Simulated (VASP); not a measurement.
# MnPt3: the relaxed cell at several levels, part 3 of 3

How close do the usual functionals, with and without dispersion, come to the cell of MnPt3? The start is a cell from a database of measured crystal structures.

VASP 6.6.1, plane waves and PAW; the level of theory is named at each step.

Still holding for the runs below: The cell holds one magnetic atom, so no antiferromagnetic order fits into it. The k-mesh is coarse for a metal.

So far. Step 3 (Relaxation with LDA): It ends at 14.23 Å³/atom, -4.0 % from the start, with -0.07 GPa left. The conventional cell has a = 3.847 Å. The largest moment is 3.44 μB. Step 4 (Relaxation with PBE): It ends at 15.16 Å³/atom, +2.2 % from the start, with 0.06 GPa left. The conventional cell has a = 3.929 Å. The largest moment is 3.80 μB.

## Step 5: Relaxation with r2SCAN

This step: r2SCAN, spin-polarised from a ferromagnetic start (one magnetic atom a cell); plane waves and PAW (Mn_pv, Pt) (VASP 6.6.1).

r2SCAN adds the kinetic-energy density, costs more than a GGA and is run with LASPH.

File INCAR:

```
SYSTEM = MnPt3
PREC = Accurate
ENCUT = 520
EDIFF = 1E-06
NELM = 100
ISMEAR = -1
SIGMA = 0.05
LREAL = .FALSE.
ALGO = Normal
METAGGA = R2SCAN
LASPH = .TRUE.
NBANDS = 32
ISPIN = 2
MAGMOM = 4 0 0 0
LMAXMIX = 4
LORBIT = 11
LWAVE = .FALSE.
LCHARG = .FALSE.
KPAR = 2
IBRION = 2
NSW = 60
ISIF = 3
EDIFFG = -0.01
```

File POSCAR:

```
MnPt3
1.0
    3.9000000000      0.0000000000      0.0000000000
    0.0000000000      3.9000000000      0.0000000000
    0.0000000000      0.0000000000      3.9000000000
Mn Pt
1 3
Direct
    0.0000000000      0.0000000000      0.0000000000
    0.0000000000      0.5000000000      0.5000000000
    0.5000000000      0.0000000000      0.5000000000
    0.5000000000      0.5000000000      0.0000000000
```

File KPOINTS:

```
Automatic mesh
0
Gamma
5 5 5
0 0 0
```

The projector-augmented-wave data sets are Mn_pv and Pt (PBE family, release 64).

The run is started by

```console
$ mpirun -np 2 vasp_std
```

The log of the run:

```text
[banner, memory and clock lines left out]
running    2 mpi-ranks, on    1 nodes
[...]
[... a notice as in an earlier step ...]

 LDA part: xc-table for (None), standard interpolation
 POSCAR, INCAR and KPOINTS ok, starting setup
[...]
entering main loop
       N       E                     dE             d eps       ncg     rms          rms(c)
DAV:   1     0.226796706875E+03    0.22680E+03   -0.22608E+04  1280   0.147E+03
DAV:   2    -0.167708125946E+03   -0.39450E+03   -0.36942E+03  1368   0.392E+02
DAV:   3    -0.184077491610E+03   -0.16369E+02   -0.15894E+02  1488   0.860E+01
DAV:   4    -0.184281986233E+03   -0.20449E+00   -0.20442E+00  1488   0.949E+00
[...]
DAV:  16    -0.171357643891E+03    0.10560E-04   -0.89505E-06  1416   0.335E-02    0.189E-02
DAV:  17    -0.171357640381E+03    0.35100E-05   -0.29404E-06  1296   0.244E-02    0.555E-03
DAV:  18    -0.171357641169E+03   -0.78822E-06   -0.82234E-07   824   0.883E-03
   1 F= -.17135764E+03 E0= -.17134109E+03  d E =-.171358E+03  mag=     4.8317
[...]
DAV:  12    -0.171327790521E+03   -0.99073E-06   -0.68635E-08   712   0.212E-03
   2 F= -.17132779E+03 E0= -.17131177E+03  d E =0.298506E-01  mag=     4.9594
 trial-energy change:    0.029851  1 .order    0.026534   -0.055287    0.108356
 step:   0.3118(harm=  0.3379)  dis= 0.00000  next Energy=  -171.366159 (dE=-0.852E-02)
[...]
N       E                     dE             d eps       ncg     rms          rms(c)
DAV:   1    -0.171855027238E+03   -0.52724E+00   -0.80561E+00  1312   0.258E+01    0.603E+00
DAV:   2    -0.171358930805E+03    0.49610E+00   -0.11333E+00  1344   0.125E+01    0.491E+00
DAV:   3    -0.171369616891E+03   -0.10686E-01   -0.15013E-01  1328   0.437E+00    0.207E+00
DAV:   4    -0.171366563338E+03    0.30536E-02   -0.23274E-02  1424   0.190E+00    0.800E-01
[...]
DAV:   9    -0.171366026050E+03   -0.90574E-05   -0.31862E-06  1272   0.157E-02    0.484E-03
DAV:  10    -0.171366022316E+03    0.37340E-05   -0.43008E-07   736   0.768E-03    0.175E-03
DAV:  11    -0.171366021968E+03    0.34775E-06   -0.11698E-07   712   0.283E-03
   3 F= -.17136602E+03 E0= -.17134969E+03  d E =-.838080E-02  mag=     4.8706
[...]
reached required accuracy - stopping structural energy minimisation
```

The job ended after 1.9 min (2 MPI ranks of Intel Xeon 6975P-C (Granite Rapids), shared host; peak memory 0.41 GiB; 3.3 min of CPU time).

From OUTCAR (step 5):

```text
  Total        0.0210173      0.0210173      0.0210173     -0.0000000     -0.0000000     -0.0000000
  in kB        0.5598246      0.5598246      0.5598246     -0.0000000     -0.0000000     -0.0000000
  external PRESSURE =       0.5598246 kB  Pullay stress =       0.0000000 kB

 POSITION                                       TOTAL-FORCE (eV/Angst)
 -----------------------------------------------------------------------------------
      0.00000      0.00000      0.00000        -0.000000      0.000000      0.000000
     -0.00000      1.95906      1.95906         0.000000     -0.000000      0.000000
      1.95906     -0.00000      1.95906         0.000000     -0.000000      0.000000
      1.95906      1.95906      0.00000        -0.000000      0.000000      0.000000
 -----------------------------------------------------------------------------------
    total drift:                                0.000000      0.000000     -0.000000

  FREE ENERGIE OF THE ION-ELECTRON SYSTEM (eV)
  ---------------------------------------------------
  free  energy   TOTEN  =      -171.3660219678 eV

  energy  without entropy=     -171.3333621768  energy(sigma->0) =     -171.34969207

 magnetization (x)
# of ion       s       p       d       tot
------------------------------------------
    1        0.024   0.035   4.042   4.100
    2       -0.018  -0.036   0.273   0.219
    3       -0.018  -0.036   0.273   0.219
    4       -0.018  -0.036   0.273   0.219
--------------------------------------------------
tot         -0.031  -0.072   4.862   4.758

[... 2 parts as in an earlier step ...]

[... 2 further parts left out ...]
[key lines of the parts left out:]
E-fermi :   9.9597
```

SCAN-type functionals tend to overstate the moments of itinerant magnets.

Relaxation path:

| step | energy less that of the first step (eV) | largest force (eV/Å) | pressure (GPa) | volume (Å³) |
| --- | --- | --- | --- | --- |
| 1 | 0.0000 | 0.0000 | 3.34 | 59.32 |
| 2 | 0.0299 | 0.0000 | -6.26 | 62.01 |
| 3 | -0.0084 | 0.0000 | 0.06 | 60.15 |

| conventional cell, symmetrised | before | after | change |
| --- | --- | --- | --- |
| a (Å) | 3.900 | 3.918 | +0.5 % |
| b (Å) | 3.900 | 3.918 | +0.5 % |
| c (Å) | 3.900 | 3.918 | +0.5 % |
| volume (Å³/atom) | 14.83 | 15.04 | +1.4 % |

Final coordinates:

```cif
data_structure
_symmetry_space_group_name_H-M 'P 1'
_symmetry_Int_Tables_number 1
_cell_length_a 3.9181
_cell_length_b 3.9181
_cell_length_c 3.9181
_cell_angle_alpha 90.000
_cell_angle_beta 90.000
_cell_angle_gamma 90.000
_cell_volume 60.15
loop_
_atom_site_label
_atom_site_type_symbol
_atom_site_fract_x
_atom_site_fract_y
_atom_site_fract_z
_atom_site_occupancy
Mn1 Mn 0.00000 0.00000 0.00000 1
Pt2 Pt 0.00000 0.50000 0.50000 1
Pt3 Pt 0.50000 0.00000 0.50000 1
Pt4 Pt 0.50000 0.50000 0.00000 1
```

It ends at 15.04 Å³/atom, +1.4 % from the start, with 0.06 GPa left. The conventional cell has a = 3.918 Å. The largest moment is 4.10 μB.

## Step 6: Relaxation with PBEsol + D3(BJ)

This step: PBEsol with D3(BJ), spin-polarised from a ferromagnetic start (one magnetic atom a cell); plane waves and PAW (Mn_pv, Pt) (VASP 6.6.1).

A dispersion term adds the long-range attraction that semilocal functionals lack. D3 with Becke-Johnson damping keeps a finite attraction at short range.

INCAR: that of step 5 with these lines changed.

```diff
@@ -9,4 +9,4 @@
 ALGO = Normal
-METAGGA = R2SCAN
-LASPH = .TRUE.
+GGA = PS
+IVDW = 12
 NBANDS = 32
@@ -14,2 +14,3 @@
 MAGMOM = 4 0 0 0
+LASPH = .TRUE.
 LMAXMIX = 4
```

POSCAR is that of step 5.

KPOINTS is that of step 5.

The run is started by

```console
$ mpirun -np 2 vasp_std
```

The log of the run:

```text
[banner, memory and clock lines left out]
running    2 mpi-ranks, on    1 nodes
[...]
[... a notice as in an earlier step ...]

 LDA part: xc-table for (Slater+PW92), standard interpolation
 POSCAR, INCAR and KPOINTS ok, starting setup
[...]
entering main loop
       N       E                     dE             d eps       ncg     rms          rms(c)
[... 16 cycles as in an earlier step ...]
   1 F= -.34220442E+02 E0= -.34200307E+02  d E =-.342204E+02  mag=     4.1627
[... from here on, the cycles between the ionic steps are left out ...]
   2 F= -.33650107E+02 E0= -.33633311E+02  d E =0.570335E+00  mag=     3.9588
   3 F= -.34332037E+02 E0= -.34313988E+02  d E =-.111595E+00  mag=     4.0400
   4 F= -.34332253E+02 E0= -.34314257E+02  d E =-.111811E+00  mag=     4.0375
   5 F= -.34332243E+02 E0= -.34314260E+02  d E =-.111801E+00  mag=     4.0364
   6 F= -.34332199E+02 E0= -.34314178E+02  d E =0.438067E-04  mag=     4.0385
   7 F= -.34332261E+02 E0= -.34314275E+02  d E =-.177313E-04  mag=     4.0370
[...]
reached required accuracy - stopping structural energy minimisation
```

It took 58 s on 2 MPI ranks; peak memory 0.42 GiB.

OUTCAR, selected parts (step 6):

```text
 Edisp (eV)   -2.56728

 Edisp (eV)   -2.57032

  Total      -0.00593    -0.00593    -0.00593     0.00000    -0.00000     0.00000
  in kB      -0.16831    -0.16831    -0.16831     0.00000    -0.00000     0.00000
  external pressure =       -0.17 kB  Pullay stress =        0.00 kB

 POSITION                                       TOTAL-FORCE (eV/Angst)
 -----------------------------------------------------------------------------------
      0.00000     -0.00000      0.00000         0.000000      0.000000      0.000000
     -0.00000      1.91789      1.91789        -0.000000     -0.000000      0.000000
      1.91789     -0.00000      1.91789         0.000000     -0.000000      0.000000
      1.91789      1.91789     -0.00000         0.000000     -0.000000      0.000000
 -----------------------------------------------------------------------------------
    total drift:                                0.000000      0.000000     -0.000000

  FREE ENERGIE OF THE ION-ELECTRON SYSTEM (eV)
  ---------------------------------------------------
  free  energy   TOTEN  =       -34.3322605821 eV

  energy  without entropy=      -34.2962899270  energy(sigma->0) =      -34.31427525

 magnetization (x)
# of ion       s       p       d       tot
------------------------------------------
    1        0.013   0.030   3.538   3.581
    2       -0.020  -0.038   0.168   0.110
    3       -0.020  -0.038   0.168   0.110
    4       -0.020  -0.038   0.168   0.110
--------------------------------------------------
tot         -0.045  -0.084   4.041   3.912

[... 2 parts as in an earlier step ...]

[... 2 further parts left out ...]
[key lines of the parts left out:]
E-fermi :  11.1041
```

Dispersion corrections of this kind ignore metallic screening and tend to overbind metals.

Spin moment in the PAW sphere by atom:

| atom | spin moment in the PAW sphere (μB) |
| --- | --- |
| Mn1 | 3.58 |
| Pt2 | 0.11 |
| Pt3 | 0.11 |
| Pt4 | 0.11 |

It ends at 14.11 Å³/atom, -4.9 % from the start, with -0.02 GPa left. The conventional cell has a = 3.836 Å. The largest moment is 3.58 μB. Against plain PBEsol, the dispersion term moves a by -0.9 %.

## Step 7: The cells as a table

This step: relaxed cells at several levels; plane waves and PAW (VASP 6.6.1).

Derived from the runs above.

Lengths are those of the conventional cell; cost is the wall time of each run, as given at its step, times its ranks, without the set-up around it. Results by level, by row:

| level | volume (Å³/atom) | change from the start (%) | a (Å) | largest site moment (μB) | cost (core minutes) |
| --- | --- | --- | --- | --- | --- |
| PBEsol | 14.51 | -2.1 | 3.872 | 3.644 | 1.23 |
| LDA | 14.23 | -4 | 3.847 | 3.445 | 1.17 |
| PBE | 15.16 | 2.2 | 3.929 | 3.796 | 1.4 |
| r2SCAN | 15.04 | 1.4 | 3.918 | 4.1 | 3.73 |
| PBEsol + D3(BJ) | 14.11 | -4.9 | 3.836 | 3.581 | 1.93 |

## Step 8: Summary of results

```
volume, PBEsol          : 14.51 Å³/atom
volume, LDA             : 14.23 Å³/atom
volume, PBE             : 15.16 Å³/atom
volume, r2SCAN          : 15.04 Å³/atom
volume, PBEsol + D3(BJ) : 14.11 Å³/atom
```

What this shows: For MnPt3 the levels give volumes between 14.11 Å³/atom (PBEsol + D3(BJ)) and 15.16 Å³/atom (PBE), a spread of 7.4 %, while the cost of the finished runs spans a factor of 3.2. Against the volume of the start, a cell from experiment, r2SCAN comes nearest (+1.4 %) and PBEsol + D3(BJ) lies farthest (-4.9 %); thermal expansion is in that cell alone. Within 2 % of it: r2SCAN. The costs hold the number of ionic steps as well as the price of the functional. SCAN-type functionals tend to overstate the moments of itinerant magnets. Adding D3(BJ) to PBEsol changes the volume by -2.8 % (a by -0.9 %). Pairwise corrections of the D and TS kind ignore the screening in a metal, so they may overbind here. Within 0.02 Å all end in space group Pm-3m; the runs can't lower the symmetry of the start. The k-sampling is coarse for a metal, so the Fermi level, moments, pressures and the shape of the cell carry errors. Only the typed magnetic starts were tried, so the magnetic ground state may differ and with it the other results. Spin-orbit coupling is left out. The largest site moment differs between levels, from 3.44 μB (LDA) to 4.10 μB (r2SCAN); larger moments and larger volumes go together in magnets, so the two can't be judged apart. Each is a single relaxation on the plane waves of the start cell, so larger changes of volume carry a basis-set error that was not tested here. Zero-point and thermal expansion are not included.

[Lines on the potential files, build, host, timing and source positions are cut from VASP's logs without a mark.]

[Logs are printed without paths, hosts, clocks, repeated set-up lines and the standing remarks that a program may print on its own settings, such as how far it seeks lower states.]

[Hosts, paths, dates, database ids (printed as entryN), source tags and the programs' standing remarks are cut or masked in the printed files.]

[A measured line is paired with the nearest computed mode of its activity, which favours agreement.]

[In band tables of VASP the shares of atoms and orbitals are scaled to a sum of 1 inside the atoms' spheres.]
